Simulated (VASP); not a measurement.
# YZnCuAs2 (P3m1) in VASP: single point with PBEsol

Aim: the single point of YZnCuAs2 with PBEsol.

Everything below comes from runs of VASP 6.6.1. Logs are shortened: lines on timing, memory, paths and dates and some standing lists are left out, and cuts for length are marked.

### 1 The cell of the first run

The structure is trigonal, space group P3m1 (No. 156). Conventional cell: a = 4.118 Å, b = 4.118 Å, c = 6.736 Å, α = 90.00°, β = 90.00°, γ = 120.00°. Within 3.8 Å of Y (site symmetry 3m) lie 6 As at 2.86 to 2.99 Å and 3 Cu at 3.32 Å and 3 Zn at 3.56 Å. Zn (site symmetry 3m) has 4 As at 2.50 to 2.52 Å and 3 Cu at 2.96 Å within 3.3 Å. Cu (site symmetry 3m) has 4 As at 2.49 to 2.62 Å and 3 Zn at 2.96 Å and 3 Y at 3.32 Å within 3.4 Å. As (site symmetry 3m) has 3 Zn at 2.52 Å and 1 Cu at 2.62 Å and 3 Y at 2.99 Å within 3.3 Å. As (site symmetry 3m) has 3 Cu at 2.49 Å and 1 Zn at 2.50 Å and 3 Y at 2.86 Å within 3.3 Å.

### 2 Single point, PBEsol

The input, INCAR:

```
  PREC = Accurate
  ENCUT = 600
  EDIFF = 1E-6
  ISMEAR = -1
  SIGMA = 0.05
  LREAL = F
  LASPH = T
  NELM = 120
  ALGO = Normal
  ISIF = 2
  LWAVE = F
  LCHARG = T
  GGA = PS
  LELF = T
  LVHAR = T
  NBANDS = 30
  GGA_COMPAT = F
```

The input, KPOINTS:

```
Automatic mesh
0
Gamma
  6 6 3
```

The input, POSCAR:

```
YZnCuAs2
1.0
    4.1181560000      0.0000000000      0.0000000000
   -2.0590780000      3.5664277127      0.0000000000
    0.0000000000      0.0000000000      6.7360010000
Y Zn Cu As
1 1 1 2
Direct
    0.0000000000      0.0000000000      0.9834770000
    0.6666670000      0.3333330000      0.3773400000
    0.3333330000      0.6666670000      0.6397290000
    0.3333330000      0.6666670000      0.2514410000
    0.6666670000      0.3333330000      0.7480130000
```

Potentials or basis: VASP PAW PBE potentials, release 64 (Y_sv, Zn, Cu, As).

Command:

```console
> cat potpaw_PBE.64/Y_sv/POTCAR potpaw_PBE.64/Zn/POTCAR potpaw_PBE.64/Cu/POTCAR potpaw_PBE.64/As/POTCAR > POTCAR
> mpirun -np 1 vasp_std > vasp.out
```

OUTCAR:

```text
PREC = Accurate
   ENCUT = 600
   EDIFF = 1E-6
   ISMEAR = -1
   LREAL = F
   LASPH = T
   NELM = 120
   ISIF = 2
   GGA = PS

 ion  position               nearest neighbor table
   1  0.000  0.000  0.983-   5 2.86   5 2.86   5 2.86   4 2.99   4 2.99   4 2.99   3 3.32   3 3.32
                             3 3.32   2 3.56   2 3.56   2 3.56
   2  0.667  0.333  0.377-   5 2.50   4 2.52   4 2.52   4 2.52   1 3.56   1 3.56   1 3.56
   3  0.333  0.667  0.640-   5 2.49   5 2.49   5 2.49   4 2.62   1 3.32   1 3.32   1 3.32
   4  0.333  0.667  0.251-   2 2.52   2 2.52   2 2.52   3 2.62   1 2.99   1 2.99   1 2.99
   5  0.667  0.333  0.748-   3 2.49   3 2.49   3 2.49   2 2.50   1 2.86   1 2.86   1 2.86

  LATTYP: Found a hexagonal cell.
 ALAT       =     4.1181560000
 C/A-ratio  =     1.6356837866

  Lattice vectors:

 A1 = (   4.1181560000,   0.0000000000,   0.0000000000)
 A2 = (  -2.0590780000,   3.5664277127,   0.0000000000)
 A3 = (   0.0000000000,   0.0000000000,   6.7360010000)

Analysis of symmetry for initial positions (statically):
=====================================================================
 Subroutine PRICEL returns:
 Original cell was already a primitive cell.

 Routine SETGRP: Setting up the symmetry group for a
 hexagonal supercell.

 Subroutine GETGRP returns: Found  6 space group operations
 (whereof  6 operations were pure point group operations)
 out of a pool of 24 trial point group operations.

The static configuration has the point symmetry C_3v.

Analysis of symmetry for dynamics (positions and initial velocities):
=====================================================================
 Subroutine PRICEL returns:
 Original cell was already a primitive cell.

 Routine SETGRP: Setting up the symmetry group for a
 hexagonal supercell.

 Subroutine GETGRP returns: Found  6 space group operations
 (whereof  6 operations were pure point group operations)
 out of a pool of 24 trial point group operations.

The dynamic configuration has the point symmetry C_3v.

 Subroutine INISYM returns: Found  6 space group operations
 (whereof  6 operations are pure point group operations),
 and found     1 'primitive' translations

----------------------------------------------------------------------------------------

                                     Primitive cell

  volume of cell :      98.9324

[... 85 lines left out ...]
   NELM   =    120;   NELMIN=  2; NELMDL= -5     # of ELM steps
   EDIFF  = 0.1E-05   stopping-criterion for ELM
   LREAL  =      F    real-space projection
   EDIFFG = 0.1E-04   stopping-criterion for IOM
   NSW    =      0    number of steps for IOM
   IBRION =     -1    ionic relax: 0-MD 1-quasi-New 2-CG
   NFREE  =      0    steps in history (QN), initial steepest desc. (CG)
   ISIF   =      2    stress and relaxation
   ISYM   =      2    0-nonsym 1-usesym 2-fastsym
   POTIM  = 0.5000    time-step for ionic-motion
   TEBEG  =    0.0;   TEEND  =   0.0 temperature during run
   PSTRESS=    0.0 pullay stress
   NELECT =      44.0000    total number of electrons
   NUPDOWN=      -1.0000    fix difference up-down
   EMIN   =  10.00;   EMAX   =-10.00  energy-range for DOS
   EFERMI =   0.00;   METHOD = LEGACY
   ISMEAR =    -1;   SIGMA  =   0.05  broadening in eV -4-tet -1-fermi 0-gaus
   EFERMI_NEDOS =   21; number of points for ismear=-14 and -15
   IALGO  =     38    algorithm
   IMIX   =      4    mixing-type and parameters
     AMIX     =   0.40;   BMIX     =  1.00
     AMIX_MAG =   1.60;   BMIX_MAG =  1.00
  volume/ion in A,a.u.               =      19.79       133.53
  Fermi-wavevector in a.u.,A,eV,Ry     =   1.249625  2.361448 21.246339  1.561562
  Thomas-Fermi vector in A             =   2.383657
   LORBIT       =      0    0 simple, 1 ext, 2 COOP (PROOUT), +10 PAW based schemes
   GGA     = PS    functional components
   LHFCALC =     F    Hartree Fock is set to
   AEXX    =    0.0000 exact exchange contribution
   IVDW    =     0    specifies the selected vdW correction
   LEPSILON=     F    determine dielectric tensor
   LRPA    =     F    only Hartree local field effects (RPA)
 non-spin polarized calculation
  energy-cutoff  :      600.00
  volume of cell :       98.93
 maximum number of plane-waves:      3357
 NGX is ok and might be reduce to    36
   NGX = 17   NGY = 17   NGZ = 27

 number of electron      44.0000016 magnetization

 Free energy of the ion-electron system (eV)
  ---------------------------------------------------
  ext. energy  EPLUGINS =         0.00000000
  ---------------------------------------------------
  free energy    TOTEN  =       -26.29323587 eV

  energy without entropy =      -26.28872119  energy(sigma->0) =      -26.29097853

 E-fermi :   4.9782     XC(G=0): -10.5812

 val. band max:        4.9705951221   @ k =   0.0000   0.0000   0.0000
 cond. band min:       5.0768856011   @ k =   0.5000   0.0000   0.0000
 fundamental gap:      0.1062904791
 Fermi energy:         4.9781801437

 k-point     1 :       0.0000    0.0000    0.0000
  band No.  band energies     occupation
      1     -38.3464      2.00000
      2     -18.4532      2.00000
      3     -18.3141      2.00000
      4     -18.3141      2.00000
      5      -7.7759      2.00000
      6      -6.4328      2.00000
[... 550 lines left out ...]
     29       9.9044      0.00000
     30       9.9239      0.00000

------------------------ aborting loop because EDIFF is reached ----------------------------------------

  FORCE on cell =-STRESS in cart. coord.  units (eV):
  Direction    XX          YY          ZZ          XY          YZ          ZX
  --------------------------------------------------------------------------------------
  -------------------------------------------------------------------------------------
  Total       -2.1088973     -2.1088973     -2.1928959      0.0000000     -0.0000000      0.0000000
  in kB      -34.1529054    -34.1529054    -35.5132346      0.0000000     -0.0000000      0.0000000
  external PRESSURE =     -34.6063485 kB  Pullay stress =       0.0000000 kB

 VOLUME and BASIS-vectors are now :
 -----------------------------------------------------------------------------
  energy-cutoff  :      600.00
  volume of cell :       98.93
      direct lattice vectors                 reciprocal lattice vectors
     4.118156000  0.000000000  0.000000000     0.242827129  0.140196309  0.000000000
    -2.059078000  3.566427713  0.000000000     0.000000000  0.280392617  0.000000000
     0.000000000  0.000000000  6.736001000     0.000000000  0.000000000  0.148456035

 POSITION                                       TOTAL-FORCE (eV/Angst)
 -----------------------------------------------------------------------------------
      0.00000      0.00000      6.62470         0.000000     -0.000000     -0.015145
      2.05908      1.18881      2.54176         0.000000      0.000000     -0.003792
     -0.00000      2.37762      4.30922        -0.000000     -0.000000      0.068455
     -0.00000      2.37762      1.69371         0.000000      0.000000      0.054860
      2.05908      1.18881      5.03862        -0.000000     -0.000000     -0.104378
 -----------------------------------------------------------------------------------
    total drift:                                0.000058     -0.000034      0.000775

  FREE ENERGIE OF THE ION-ELECTRON SYSTEM (eV)
  ---------------------------------------------------
  free  energy   TOTEN  =       -26.2932358678 eV

  energy  without entropy=      -26.2887211923  energy(sigma->0) =      -26.29097853
```

OSZICAR:

```text
N       E                     dE             d eps       ncg     rms          rms(c)
DAV:   1     0.337285694699E+03    0.33729E+03   -0.21434E+04  1020   0.189E+03
DAV:   2     0.303765911411E+01   -0.33425E+03   -0.32255E+03  1032   0.414E+02
DAV:   3    -0.272119805052E+02   -0.30250E+02   -0.29419E+02  1306   0.126E+02
DAV:   4    -0.288960605039E+02   -0.16841E+01   -0.16681E+01  1654   0.234E+01
DAV:   5    -0.289562713001E+02   -0.60211E-01   -0.60156E-01  1394   0.384E+00    0.300E+01
DAV:   6    -0.290209776110E+02   -0.64706E-01   -0.58218E+01  1418   0.122E+02    0.188E+01
DAV:   7    -0.261810283823E+02    0.28399E+01   -0.15310E+01  1364   0.140E+02    0.138E+01
DAV:   8    -0.266988612049E+02   -0.51783E+00   -0.42941E+00  1498   0.192E+01    0.588E+00
DAV:   9    -0.264607965212E+02    0.23806E+00   -0.76053E+00  1400   0.460E+01    0.314E+00
DAV:  10    -0.262857459178E+02    0.17505E+00   -0.10952E+00  1358   0.261E+01    0.675E-01
DAV:  11    -0.262966575580E+02   -0.10912E-01   -0.14430E-01  1512   0.568E+00    0.556E-01
DAV:  12    -0.262952820699E+02    0.13755E-02   -0.10705E-02  1620   0.116E+00    0.361E-01
DAV:  13    -0.262936017501E+02    0.16803E-02   -0.33213E-03  1524   0.111E+00    0.241E-01
DAV:  14    -0.262933955479E+02    0.20620E-03   -0.62474E-03  1580   0.172E+00    0.123E-01
DAV:  15    -0.262932811661E+02    0.11438E-03   -0.12289E-03  1602   0.532E-01    0.112E-01
DAV:  16    -0.262932456270E+02    0.35539E-04   -0.89259E-05  1612   0.176E-01    0.885E-02
DAV:  17    -0.262932354337E+02    0.10193E-04   -0.63300E-05  1620   0.125E-01    0.570E-02
DAV:  18    -0.262932358678E+02   -0.43407E-06   -0.77838E-06  1280   0.211E-02
   1 F= -.26293236E+02 E0= -.26290979E+02  d E =-.451468E-02
```

Wall time 80 s (1 thread of Intel Xeon (Emerald Rapids), shared host); peak memory 0.32 GiB.

Results:

```
Free energy            : -26.2932 eV
Pressure               : -3.5 GPa
Largest force          : 0.104 eV/Å
Band gap on the k mesh : 0.11 eV (least direct gap 0.38 eV)
```

Forces on the atoms (eV/Å):
```
Y    0.000  0.000 -0.015
Zn   0.000  0.000 -0.004
Cu   0.000  0.000  0.068
As   0.000  0.000  0.055
As   0.000  0.000 -0.104
```

Caveat: the cell stands under tension; semilocal functionals underestimate gaps, and a narrow one can read as zero; the PAW data sets were made with another functional, which shifts forces and pressure a little. A k mesh can miss the band edges.
